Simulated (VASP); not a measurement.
# TaRu (P4/mmm) in VASP: further runs, part 2 of 2

VASP 6.6.1. Earlier steps stand in the parts before.

## 3. Single point, PBEsol (volume scaled by 0.45)

File INCAR:

```
SYSTEM = TaRu
PREC = Accurate
ENCUT = 520
EDIFF = 1E-6
ISMEAR = -1
SIGMA = 0.05
LREAL = .FALSE.
LASPH = .TRUE.
NELM = 80
ALGO = Normal
ISIF = 2
LWAVE = .FALSE.
LCHARG = .TRUE.
GGA = PS
LELF = .TRUE.
LVHAR = .TRUE.
NBANDS = 20
```

File KPOINTS:

```
Automatic mesh
0
G
  12 12 11
  0 0 0
```

File POSCAR:

```
TaRu
1.0
    2.1676965082      0.0000000000      0.0000000000
    0.0000000000      2.1676965082      0.0000000000
    0.0000000000      0.0000000000      3.0197501298
Ta Ru
1 1
Direct
    0.5000000000      0.5000000000      0.5000000000
    0.0000000000      0.0000000000      0.0000000000
```

Potentials or basis: VASP PAW PBE potentials, release 64 (Ta_pv, Ru_pv).

Command:

```
> cat potpaw_PBE.64/Ta_pv/POTCAR potpaw_PBE.64/Ru_pv/POTCAR > POTCAR
> mpirun -np 1 vasp_std > vasp.out
```

It took 11 s on 1 thread of Intel Xeon 6975P-C (Granite Rapids), shared host; peak memory 0.15 GiB.

The run converged, but its numbers aren't listed here, since they failed a check.

Caveat: the cell differs from its parent crystal (volume scaled by 0.45); the PAW data sets were made with another functional, which shifts forces and pressure a little; spin-orbit coupling is left out, which moves the levels of the heavy elements.

## 4. Single point, PBEsol

This run uses another cell than the first one, of 12.61 Å³/atom, 1.778 times its volume.

File INCAR:

```
SYSTEM = TaRu
PREC = Accurate
ENCUT = 520
EDIFF = 1E-7
ISMEAR = -1
SIGMA = 0.05
LREAL = .False.
LASPH = .True.
NELM = 60
ALGO = Normal
ISIF = 2
LWAVE = .False.
LCHARG = .False.
GGA = PS
NBANDS = 20
```

File KPOINTS:

```
regular mesh
0
Gamma
  12 12 11
  0 0 0
```

File POSCAR:

```
TaRu
1.0
    2.8376435651      0.0000000000      0.0000000000
    0.0000000000      2.8376435651      0.0000000000
    0.0000000000      0.0000000000      3.1327789488
Ta Ru
1 1
Direct
    0.5000000000      0.5000000000      0.5000000000
    0.0000000000      0.0000000000      0.0000000000
```

Command:

```
> cat potpaw_PBE.64/Ta_pv/POTCAR potpaw_PBE.64/Ru_pv/POTCAR > POTCAR
> mpirun -np 1 vasp_std > vasp.out
```

It took 19 s on 1 thread of Intel Xeon 6975P-C (Granite Rapids), shared host; peak memory 0.2 GiB.

It converged, with:

- Free energy: -21.9891 eV
- Pressure: 87.4 GPa

Levels at points of the mesh, in eV from the Fermi level:
```
           k point  band 8  band 9  band 10  band 11  band 12  band 13  band 14  band 15  band 16  band 17
(0.00, 0.00, 0.00)   -8.02   -7.72    -3.22    -3.22    -2.07     0.47     2.25     5.74     5.92     5.92
(0.50, 0.00, 0.00)   -5.21   -4.76    -3.30    -3.23    -2.62    -1.65    -1.00     0.30     2.63     2.90
(0.50, 0.50, 0.00)   -7.77   -6.16    -6.16     0.46     1.59     2.34     2.34     3.80     6.35     6.35
```

Caveat: the PAW data sets were made with another functional, which shifts forces and pressure a little; spin-orbit coupling is left out, which moves the levels of the heavy elements.

## 5. Single point, PBEsol (volume scaled by 0.8)

File INCAR:

```
ALGO = Normal
EDIFF = 1E-7
ENCUT = 520
GGA = PS
ISIF = 2
ISMEAR = -1
LASPH = True
LCHARG = False
LREAL = False
LWAVE = False
NBANDS = 20
NELM = 100
PREC = Accurate
SIGMA = 0.05
```

File KPOINTS:

```
k-points
0
Gamma
  12 12 11
```

POSCAR is that of step 4.

Potentials or basis: VASP PAW PBE potentials, release 64 (Ta_pv, Ru_pv).

Command:

```
> cat potpaw_PBE.64/Ta_pv/POTCAR potpaw_PBE.64/Ru_pv/POTCAR > POTCAR
> mpirun -np 1 vasp_std > vasp.out
```

OUTCAR:

```text
EDIFF = 1E-7
   ENCUT = 520
   GGA = PS
   ISIF = 2
   ISMEAR = -1
   LASPH = True
   LREAL = False
   NELM = 100
   PREC = Accurate

 ion  position               nearest neighbor table
   1  0.500  0.500  0.500-   2 2.55   2 2.55   2 2.55   2 2.55   2 2.55   2 2.55   2 2.55   2 2.55

   2  0.000  0.000  0.000-   1 2.55   1 2.55   1 2.55   1 2.55   1 2.55   1 2.55   1 2.55   1 2.55

  LATTYP: Found a simple tetragonal cell.
 ALAT       =     2.8376435651
 C/A-ratio  =     1.1040072077

  Lattice vectors:

[... 189 lines left out ...]
      3     -30.8612      2.00000
      4     -22.0196      2.00000
      5     -21.7833      2.00000
      6     -21.7833      2.00000
[... 541 lines left out ...]
     19      22.6803      0.00000
     20      25.7043      0.00000

 [... further k-points ...]
[... 5 lines left out ...]
  --------------------------------------------------------------------------------------
  -------------------------------------------------------------------------------------
  Total       13.7690714     13.7690714     13.7584163      0.0000000      0.0000000      0.0000000
  in kB      874.5201014    874.5201014    873.8433601      0.0000000      0.0000000      0.0000000
  external PRESSURE =     874.2945209 kB  Pullay stress =       0.0000000 kB

 VOLUME and BASIS-vectors are now :
 -----------------------------------------------------------------------------
  energy-cutoff  :      520.00
  volume of cell :       25.23
      direct lattice vectors                 reciprocal lattice vectors
     2.837643565  0.000000000  0.000000000     0.352405077  0.000000000  0.000000000
     0.000000000  2.837643565  0.000000000     0.000000000  0.352405077  0.000000000
     0.000000000  0.000000000  3.132778949     0.000000000  0.000000000  0.319205414

 POSITION                                       TOTAL-FORCE (eV/Angst)
 -----------------------------------------------------------------------------------
      1.41882      1.41882      1.56639         0.000000      0.000000      0.000000
      0.00000      0.00000      0.00000         0.000000      0.000000      0.000000
 -----------------------------------------------------------------------------------
    total drift:                                0.000000      0.000000     -0.000000

  FREE ENERGIE OF THE ION-ELECTRON SYSTEM (eV)
  ---------------------------------------------------
  free  energy   TOTEN  =       -21.9890875354 eV

  energy  without entropy=      -21.9776973089  energy(sigma->0) =      -21.98339242
```

OSZICAR:

```text
N       E                     dE             d eps       ncg     rms          rms(c)
DAV:   1     0.232397680167E+03    0.23240E+03   -0.14135E+04  6728   0.134E+03
DAV:   2    -0.174683793957E+02   -0.24987E+03   -0.24428E+03  7204   0.411E+02
DAV:   3    -0.229649469046E+02   -0.54966E+01   -0.54523E+01  7984   0.632E+01
DAV:   4    -0.229949975446E+02   -0.30051E-01   -0.30013E-01  7836   0.487E+00
DAV:   5    -0.229952627171E+02   -0.26517E-03   -0.26511E-03  7768   0.433E-01    0.298E+01
DAV:   6    -0.222589117860E+02    0.73635E+00   -0.20110E+00  7724   0.118E+01    0.135E+01
DAV:   7    -0.221230487644E+02    0.13586E+00   -0.17029E+00  7836   0.862E+00    0.613E+00
DAV:   8    -0.219924176236E+02    0.13063E+00   -0.73577E-01  7424   0.600E+00    0.770E-01
DAV:   9    -0.219891532343E+02    0.32644E-02   -0.12971E-02  7764   0.109E+00    0.129E-01
DAV:  10    -0.219890838037E+02    0.69431E-04   -0.42010E-04  8004   0.152E-01    0.489E-02
DAV:  11    -0.219890890814E+02   -0.52776E-05   -0.15157E-05  7908   0.297E-02    0.123E-02
DAV:  12    -0.219890875789E+02    0.15025E-05   -0.43864E-06  7664   0.148E-02    0.260E-03
DAV:  13    -0.219890875354E+02    0.43539E-07   -0.12256E-07  5388   0.246E-03
   1 F= -.21989088E+02 E0= -.21983392E+02  d E =-.113902E-01
```

stdout:

```text
POSCAR found type information on POSCAR TaRu
 POSCAR found :  2 types and       2 ions
 scaLAPACK will be used
 -----------------------------------------------------------------------------
|                                                                             |
|                                                                             |
|     You enforced a specific xc type in the INCAR file but a different       |
|     I HOPE YOU KNOW WHAT YOU ARE DOING!                                     |
|                                                                             |
 -----------------------------------------------------------------------------

 LDA part: xc-table for (Slater+PW92), standard interpolation
 POSCAR, INCAR and KPOINTS ok, starting setup
 FFT: planning ... GRIDC
 FFT: planning ... GRID_SOFT
 FFT: planning ... GRID
 WAVECAR not read
 entering main loop
```

Wall time 20 s (1 thread of Intel Xeon 6975P-C (Granite Rapids), shared host); peak memory 0.2 GiB.

What came out:

* Free energy: -21.9891 eV
* Pressure: 87.4 GPa

Levels at points of the mesh, in eV from the Fermi level:
| k point | band 9 | band 10 | band 11 | band 12 | band 13 | band 14 | band 15 | band 16 |
| --- | --- | --- | --- | --- | --- | --- | --- | --- |
| (0.00, 0.00, 0.00) | -7.72 | -3.22 | -3.22 | -2.07 | 0.47 | 2.25 | 5.74 | 5.92 |
| (0.50, 0.00, 0.00) | -4.76 | -3.30 | -3.23 | -2.62 | -1.65 | -1.00 | 0.30 | 2.63 |
| (0.50, 0.50, 0.00) | -6.16 | -6.16 | 0.46 | 1.59 | 2.34 | 2.34 | 3.80 | 6.35 |

Caveat: the cell differs from its parent crystal (volume scaled by 0.8); the PAW data sets were made with another functional, which shifts forces and pressure a little; spin-orbit coupling is left out, which moves the levels of the heavy elements.

## 6. Single point, PBEsol

This run uses another cell than the first one, of 13.40 Å³/atom, 1.889 times its volume.

File INCAR:

```
PREC = Accurate
ENCUT = 520
EDIFF = 1E-6
ISMEAR = -1
SIGMA = 0.05
LREAL = False
LASPH = True
NELM = 60
ALGO = Normal
ISIF = 2
LWAVE = False
LCHARG = True
GGA = PS
LELF = True
LVHAR = True
NBANDS = 20
```

File KPOINTS:

```
Automatic mesh
0
Gamma
  12 12 11
```

File POSCAR:

```
TaRu
1.0
    2.8935856041      0.0000000000      0.0000000000
    0.0000000000      2.8935856041      0.0000000000
    0.0000000000      0.0000000000      3.2011181693
Ta Ru
1 1
Direct
    0.5000000000      0.5000000000      0.5000000000
    0.0000000000      0.0000000000      0.0000000000
```

Potentials or basis: VASP PAW PBE potentials, release 64 (Ta_pv, Ru_pv).

Command:

```
> cat potpaw_PBE.64/Ta_pv/POTCAR potpaw_PBE.64/Ru_pv/POTCAR > POTCAR
> mpirun -np 1 vasp_std > vasp.out
```

It took 21 s on 1 thread of Intel Xeon 6975P-C (Granite Rapids), shared host; peak memory 0.21 GiB.

It converged, with:

| Item | Value |
| --- | --- |
| Free energy | -22.6796 eV |
| Pressure | 54.3 GPa |

Levels at points of the mesh, in eV from the Fermi level:
| k point | band 9 | band 10 | band 11 | band 12 | band 13 | band 14 | band 15 | band 16 |
| --- | --- | --- | --- | --- | --- | --- | --- | --- |
| (0.00, 0.00, 0.00) | -7.11 | -2.98 | -2.98 | -1.91 | 0.45 | 2.11 | 5.32 | 5.48 |
| (0.50, 0.00, 0.00) | -4.54 | -3.12 | -2.88 | -2.46 | -1.53 | -0.92 | 0.35 | 2.31 |
| (0.50, 0.50, 0.00) | -5.70 | -5.70 | 0.39 | 1.44 | 1.99 | 1.99 | 3.56 | 5.84 |

Caveat: the PAW data sets were made with another functional, which shifts forces and pressure a little; spin-orbit coupling is left out, which moves the levels of the heavy elements.
